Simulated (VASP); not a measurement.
# TiSe (P6_3/mmc) in VASP: further runs

TiSe is run at these levels: PBEsol; tasks: single point, relaxation of volume and atoms at fixed shape.

Program: VASP 6.6.1. These are calculated values, not measurements. Logs are shortened: lines on timing, memory, paths and dates and some standing lists are left out, and cuts for length are marked.

**1. The cell of the first run**

Symmetry: P6_3/mmc, No. 194, hexagonal system. The conventional cell has a = 3.552 Å, b = 3.552 Å, c = 6.208 Å, α = 90.00°, β = 90.00°, γ = 120.00°. Within 3.4 Å of Ti (site symmetry -3m) lie 6 Se at 2.57 Å and 2 Ti at 3.10 Å. Within 3.4 Å of Se (site symmetry -6m2) lie 6 Ti at 2.57 Å.

**2. Single point, PBEsol**

INCAR

```
SYSTEM = TiSe
PREC = Accurate
ENCUT = 520
EDIFF = 1E-7
ISMEAR = -1
SIGMA = 0.05
LREAL = .FALSE.
LASPH = .TRUE.
NELM = 60
ALGO = Normal
ISIF = 2
LWAVE = .FALSE.
LCHARG = .FALSE.
GGA = PS
NBANDS = 26
```

KPOINTS

```
Automatic mesh
0
G
  7 7 4
  0 0 0
```

POSCAR

```
TiSe
1.0
    3.5518698323      0.0000000000      0.0000000000
   -1.7759349161      3.0760095057      0.0000000000
    0.0000000000      0.0000000000      6.2075387347
Ti Se
2 2
Direct
    0.0000000000      0.0000000000      0.0000000000
    0.0000000000      0.0000000000      0.5000000000
    0.3333333333      0.6666666667      0.2500000000
    0.6666666667      0.3333333333      0.7500000000
```

Potentials or basis: VASP PAW PBE potentials, release 64 (Ti_sv, Se).

Run with:

```
cat potpaw_PBE.64/Ti_sv/POTCAR potpaw_PBE.64/Se/POTCAR > POTCAR
mpirun -np 1 vasp_std > vasp.out
```

OUTCAR:

```text
SYSTEM = TiSe
   PREC = Accurate
   ENCUT = 520
   EDIFF = 1E-7
   ISMEAR = -1
   LREAL = .FALSE.
   LASPH = .TRUE.
   NELM = 60
   ISIF = 2
   GGA = PS

 ion  position               nearest neighbor table
   1  0.000  0.000  0.000-   3 2.57   4 2.57   3 2.57   4 2.57   4 2.57   3 2.57
   2  0.000  0.000  0.500-   3 2.57   4 2.57   3 2.57   4 2.57   4 2.57   3 2.57
   3  0.333  0.667  0.250-   1 2.57   2 2.57   1 2.57   2 2.57   1 2.57   2 2.57
   4  0.667  0.333  0.750-   1 2.57   2 2.57   1 2.57   2 2.57   1 2.57   2 2.57

  LATTYP: Found a hexagonal cell.
 ALAT       =     3.5518698323
 C/A-ratio  =     1.7476819331

  Lattice vectors:

 A1 = (   3.5518698323,   0.0000000000,   0.0000000000)
 A2 = (  -1.7759349161,   3.0760095057,   0.0000000000)
 A3 = (   0.0000000000,   0.0000000000,   6.2075387347)

Analysis of symmetry for initial positions (statically):
=====================================================================
 Subroutine PRICEL returns:
 Original cell was already a primitive cell.

 Routine SETGRP: Setting up the symmetry group for a
 hexagonal supercell.

 Subroutine GETGRP returns: Found 24 space group operations
 (whereof 12 operations were pure point group operations)
 out of a pool of 24 trial point group operations.

The static configuration has the point symmetry D_3d.
 The point group associated with its full space group is D_6h.

Analysis of symmetry for dynamics (positions and initial velocities):
=====================================================================
 Subroutine PRICEL returns:
 Original cell was already a primitive cell.

 Routine SETGRP: Setting up the symmetry group for a
 hexagonal supercell.

 Subroutine GETGRP returns: Found 24 space group operations
 (whereof 12 operations were pure point group operations)
 out of a pool of 24 trial point group operations.

The dynamic configuration has the point symmetry D_3d.
 The point group associated with its full space group is D_6h.

 Subroutine INISYM returns: Found 24 space group operations
 (whereof 12 operations are pure point group operations),
 and found     1 'primitive' translations

----------------------------------------------------------------------------------------

                                     Primitive cell

  volume of cell :      67.8210

  direct lattice vectors                    reciprocal lattice vectors
     3.551869832  0.000000000  0.000000000     0.281541849  0.162548262  0.000000000
    -1.775934916  3.076009506  0.000000000     0.000000000  0.325096525  0.000000000
     0.000000000  0.000000000  6.207538735     0.000000000  0.000000000  0.161094444

  length of vectors
     3.551869832  3.551869832  6.207538735     0.325096525  0.325096525  0.161094444

  position of ions in fractional coordinates (direct lattice)
     0.000000000  0.000000000  0.000000000
     0.000000000  0.000000000  0.500000000
     0.333333333  0.666666667  0.250000000
     0.666666667  0.333333333  0.750000000

  ion indices of the primitive-cell ions
   primitive index   ion index
                 1           1
                 2           2
                 3           3
                 4           4

----------------------------------------------------------------------------------------

 KPOINTS: Automatic mesh

Automatic generation of k-mesh.
 Grid dimensions read from file:
 generate k-points for:    7    7    4

 Generating k-lattice:

  Cartesian coordinates                     Fractional coordinates (reciprocal lattice)
     0.040220264  0.023221180  0.000000000     0.142857143  0.000000000  0.000000000
     0.000000000  0.046442361  0.000000000     0.000000000  0.142857143  0.000000000
     0.000000000  0.000000000  0.040273611     0.000000000  0.000000000  0.250000000

  Length of vectors
     0.046442361  0.046442361  0.040273611

  Shift w.r.t. Gamma in fractional coordinates (k-lattice)
     0.000000000  0.000000000  0.000000000

 Subroutine IBZKPT returns following result:
 ===========================================

 Found     24 irreducible k-points:

 Following reciprocal coordinates:
            Coordinates               Weight
  0.000000  0.000000  0.000000      1.000000
  0.142857  0.000000  0.000000      6.000000
  0.285714  0.000000  0.000000      6.000000
  0.428571  0.000000  0.000000      6.000000
  0.142857  0.142857  0.000000      6.000000
  0.285714  0.142857  0.000000     12.000000
[... 16 lines left out ...]
  0.428571  0.142857  0.500000      6.000000
  0.285714  0.285714  0.500000      6.000000
   k-points           NKPTS =     24   k-points in BZ     NKDIM =     24   number of bands    NBANDS=     26
   number of dos      NEDOS =    301   number of ions     NIONS =      4
   total plane-waves  NPLWV =  37632
   dimension x,y,z NGX =    28 NGY =   28 NGZ =   48
   dimension x,y,z NGXF=    56 NGYF=   56 NGZF=   96
   ions per type =               2   2
   NGX,Y,Z   is equivalent  to a cutoff of  13.11, 13.11, 12.86 a.u.
   NGXF,Y,Z  is equivalent  to a cutoff of  26.21, 26.21, 25.71 a.u.
 SYSTEM =  TiSe
   PREC   = accura    normal or accurate (medium, high low for compatibility)
   ISTART =      0    job   : 0-new  1-cont  2-samecut
   ICHARG =      2    charge: 1-file 2-atom 10-const
   ISPIN  =      1    spin polarized calculation?
   LNONCOLLINEAR =      F non collinear calculations
   LSORBIT =      F    spin-orbit coupling
   LASPH  =      T    aspherical Exc in radial PAW
   ENCUT  =  520.0 eV  38.22 Ry    6.18 a.u.   6.60  6.60 11.54*2*pi/ulx,y,z
   NELM   =     60;   NELMIN=  2; NELMDL= -5     # of ELM steps
   EDIFF  = 0.1E-06   stopping-criterion for ELM
   LREAL  =      F    real-space projection
   EDIFFG = 0.1E-05   stopping-criterion for IOM
   NSW    =      0    number of steps for IOM
   IBRION =     -1    ionic relax: 0-MD 1-quasi-New 2-CG
   NFREE  =      0    steps in history (QN), initial steepest desc. (CG)
   ISIF   =      2    stress and relaxation
   ISYM   =      2    0-nonsym 1-usesym 2-fastsym
   POTIM  = 0.5000    time-step for ionic-motion
   TEBEG  =    0.0;   TEEND  =   0.0 temperature during run
   PSTRESS=    0.0 pullay stress
   NELECT =      36.0000    total number of electrons
   NUPDOWN=      -1.0000    fix difference up-down
   EMIN   =  10.00;   EMAX   =-10.00  energy-range for DOS
   EFERMI =   0.00;   METHOD = LEGACY
   ISMEAR =    -1;   SIGMA  =   0.05  broadening in eV -4-tet -1-fermi 0-gaus
   EFERMI_NEDOS =   21; number of points for ismear=-14 and -15
   IALGO  =     38    algorithm
   IMIX   =      4    mixing-type and parameters
     AMIX     =   0.40;   BMIX     =  1.00
     AMIX_MAG =   1.60;   BMIX_MAG =  1.00
  volume/ion in A,a.u.               =      16.96       114.42
  Fermi-wavevector in a.u.,A,eV,Ry     =   1.325524  2.504877 23.905627  1.757014
  Thomas-Fermi vector in A             =   2.454979
   LORBIT       =      0    0 simple, 1 ext, 2 COOP (PROOUT), +10 PAW based schemes
   GGA     = PS    functional components
   LHFCALC =     F    Hartree Fock is set to
   AEXX    =    0.0000 exact exchange contribution
   IVDW    =     0    specifies the selected vdW correction
   LEPSILON=     F    determine dielectric tensor
   LRPA    =     F    only Hartree local field effects (RPA)
 non-spin polarized calculation
  energy-cutoff  :      520.00
  volume of cell :       67.82
 maximum number of plane-waves:      1847
 NGX is ok and might be reduce to    28
   NGX = 13   NGY = 13   NGZ = 23

 number of electron      35.9999997 magnetization

 Free energy of the ion-electron system (eV)
  ---------------------------------------------------
  ext. energy  EPLUGINS =         0.00000000
  ---------------------------------------------------
  free energy    TOTEN  =       -28.94878001 eV

  energy without entropy =      -28.92186880  energy(sigma->0) =      -28.93532441

 E-fermi :   8.7650     XC(G=0): -11.4985

 val. band max:        8.7550971609   @ k =   0.1429   0.1429   0.5000
 cond. band min:       8.7731765460   @ k =   0.1429   0.0000   0.2500
 fundamental gap:      0.0180793851
 Fermi energy:         8.7650243090

 k-point     1 :       0.0000    0.0000    0.0000
  band No.  band energies     occupation
      1     -48.3708      2.00000
      2     -48.3492      2.00000
      3     -24.8682      2.00000
      4     -24.7768      2.00000
      5     -24.7768      2.00000
      6     -24.7516      2.00000
[... 18 lines left out ...]
     25      12.0358      0.00000
     26      12.1766      0.00000

 k-point     2 :       0.1429    0.0000    0.0000
  band No.  band energies     occupation
      1     -48.3693      2.00000
      2     -48.3478      2.00000
      3     -24.8624      2.00000
      4     -24.7966      2.00000
      5     -24.7812      2.00000
      6     -24.7680      2.00000
[... 18 lines left out ...]
     25      11.6611      0.00000
     26      12.4363      0.00000

 k-point     3 :       0.2857    0.0000    0.0000
  band No.  band energies     occupation
      1     -48.3658      2.00000
      2     -48.3446      2.00000
      3     -24.8502      2.00000
      4     -24.8398      2.00000
      5     -24.8047      2.00000
      6     -24.7912      2.00000
[... 18 lines left out ...]
     25      11.5074      0.00000
     26      12.4181      0.00000

 k-point     4 :       0.4286    0.0000    0.0000
  band No.  band energies     occupation
      1     -48.3631      2.00000
      2     -48.3420      2.00000
      3     -24.8763      2.00000
      4     -24.8380      2.00000
      5     -24.8340      2.00000
      6     -24.7991      2.00000
[... 18 lines left out ...]
     25      12.2788      0.00000
     26      12.7499      0.00000
[... 496 lines left out ...]
      1     -48.3532      2.00000
      2     -48.3532      2.00000
      3     -24.8401      2.00000
      4     -24.8401      2.00000
      5     -24.7910      2.00000
      6     -24.7910      2.00000
[... 18 lines left out ...]
     25      11.8664      0.00000
     26      11.8664      0.00000

 k-point    23 :       0.4286    0.1429    0.5000
  band No.  band energies     occupation
      1     -48.3518      2.00000
      2     -48.3518      2.00000
      3     -24.8535      2.00000
      4     -24.8535      2.00000
      5     -24.7971      2.00000
      6     -24.7971      2.00000
[... 18 lines left out ...]
     25      12.3179      0.00000
     26      12.3185      0.00000

 k-point    24 :       0.2857    0.2857    0.5000
  band No.  band energies     occupation
      1     -48.3515      2.00000
      2     -48.3515      2.00000
      3     -24.8404      2.00000
      4     -24.8404      2.00000
      5     -24.8151      2.00000
      6     -24.8151      2.00000
[... 18 lines left out ...]
     25      12.4909      0.00000
     26      12.4909      0.00000

------------------------ aborting loop because EDIFF is reached ----------------------------------------

  FORCE on cell =-STRESS in cart. coord.  units (eV):
  Direction    XX          YY          ZZ          XY          YZ          ZX
  --------------------------------------------------------------------------------------
  -------------------------------------------------------------------------------------
  Total       -1.2408062     -1.2408062      2.8278215     -0.0000000      0.0000000      0.0000000
  in kB      -29.3123323    -29.3123323     66.8033775     -0.0000000      0.0000000      0.0000000
  external PRESSURE =       2.7262376 kB  Pullay stress =       0.0000000 kB

 VOLUME and BASIS-vectors are now :
 -----------------------------------------------------------------------------
  energy-cutoff  :      520.00
  volume of cell :       67.82
      direct lattice vectors                 reciprocal lattice vectors
     3.551869832  0.000000000  0.000000000     0.281541849  0.162548262  0.000000000
    -1.775934916  3.076009506  0.000000000     0.000000000  0.325096525  0.000000000
     0.000000000  0.000000000  6.207538735     0.000000000  0.000000000  0.161094444

 POSITION                                       TOTAL-FORCE (eV/Angst)
 -----------------------------------------------------------------------------------
      0.00000      0.00000      0.00000        -0.000000      0.000000     -0.000000
      0.00000      0.00000      3.10377        -0.000000      0.000000     -0.000000
     -0.00000      2.05067      1.55188        -0.000000      0.000000      0.000000
      1.77593      1.02534      4.65565         0.000000     -0.000000     -0.000000
 -----------------------------------------------------------------------------------
    total drift:                               -0.000000      0.000000      0.000000

  FREE ENERGIE OF THE ION-ELECTRON SYSTEM (eV)
  ---------------------------------------------------
  free  energy   TOTEN  =       -28.9487800147 eV

  energy  without entropy=      -28.9218688048  energy(sigma->0) =      -28.93532441
```

It took 39 s on 1 thread of Intel Xeon Platinum 8559C (Emerald Rapids), shared host; peak memory 0.2 GiB.

Results:

- Free energy: -28.9488 eV
- Pressure: 0.3 GPa
- Band gap on the k mesh: zero (bands 18 and 19 overlap by 0.67 eV)

Stress tensor (GPa, compression positive):
```
-2.93  0.00  0.00
 0.00 -2.93  0.00
 0.00  0.00  6.68
```

Levels at points of the mesh, in eV from the Fermi level:
```
           k point  band 15  band 16  band 17  band 18  band 19  band 20  band 21  band 22
(0.00, 0.00, 0.00)    -1.91    -1.64    -1.64    -0.46    -0.46    -0.43    -0.43     1.19
(0.00, 0.00, 0.50)    -3.40    -3.40     0.10     0.10     0.10     0.10     0.13     0.13
```

Caveat: the stress differs along the axes, from -3 to 7 GPa; the PAW data sets were made with another functional, which shifts forces and pressure a little.

**3. Relaxation of volume and atoms at fixed shape, PBEsol**

This run uses another cell than the first one, of 17.06 Å³/atom.

INCAR

```
ALGO = Normal
EDIFF = 1E-7
EDIFFG = -0.01
ENCUT = 600
GGA = PS
IBRION = 2
ISIF = 8
ISMEAR = -1
LASPH = True
LCHARG = False
LREAL = False
LWAVE = False
NELM = 100
NSW = 80
PREC = Accurate
SIGMA = 0.05
```

KPOINTS

```
k-points
0
Gamma
  7 7 4
```

POSCAR

```
TiSe
1.0
    3.5590000000      0.0000000000      0.0000000000
   -1.7795000000      3.0821844121      0.0000000000
    0.0000000000      0.0000000000      6.2200000000
Ti Se
2 2
Direct
    0.0000000000      0.0000000000      0.0000000000
    0.0000000000      0.0000000000      0.5000000000
    0.3333333333      0.6666666667      0.2500000000
    0.6666666667      0.3333333333      0.7500000000
```

Potentials or basis: VASP PAW PBE potentials, release 64 (Ti_sv, Se).

Run with:

```
cat potpaw_PBE.64/Ti_sv/POTCAR potpaw_PBE.64/Se/POTCAR > POTCAR
mpirun -np 1 vasp_std > vasp.out
```

It took 82 s on 1 thread of Intel Xeon Platinum 8559C (Emerald Rapids), shared host; peak memory 0.22 GiB.

Results (log left out):

```yaml
Free_energy: -28.9497 eV
Relaxed_volume: 16.99 Å³/atom
Relaxed_cell: a = 3.554 Å, b = 3.554 Å, c = 6.212 Å, α = 90.00°, β = 90.00°, γ = 120.00°
Space_group_after_relaxing_to_0.1_Å: P6_3/mmc (No. 194)
Energy_gained_by_relaxing: 0.1 meV/atom
Ionic_steps: 3
Pressure_after_relaxing: 0.0 GPa
Band_gap_on_the_k_mesh: zero (bands 18 and 19 overlap by 0.67 eV)
```

Stress tensor (GPa, compression positive):
```
-3.16  0.00  0.00
 0.00 -3.16  0.00
 0.00  0.00  6.35
```

Step by step:
```csv
step,energy change (eV),largest force (eV/Å),pressure (GPa),volume (Å³)
1,0.0000,0.0000,-0.47,68.23
2,-0.0001,0.0000,0.42,67.74
3,-0.0004,0.0000,0.01,67.97
```

Final structure:
```
CELL_PARAMETERS angstrom
3.55442 0.00000 0.00000
-1.77721 3.07821 0.00000
0.00000 0.00000 6.21199
ATOMIC_POSITIONS crystal
Ti 0.00000 0.00000 0.00000
Ti 0.00000 0.00000 0.50000
Se 0.33333 0.66667 0.25000
Se 0.66667 0.33333 0.75000
```

Levels at points of the mesh, in eV from the Fermi level:
```
           k point  band 16  band 17  band 18  band 19  band 20  band 21
(0.00, 0.00, 0.00)    -1.64    -1.64    -0.46    -0.46    -0.43    -0.43
(0.00, 0.00, 0.50)    -3.40     0.10     0.10     0.10     0.10     0.13
```

Caveat: the highest band is partly filled, so the run has too few bands; the PAW data sets were made with another functional, which shifts forces and pressure a little.
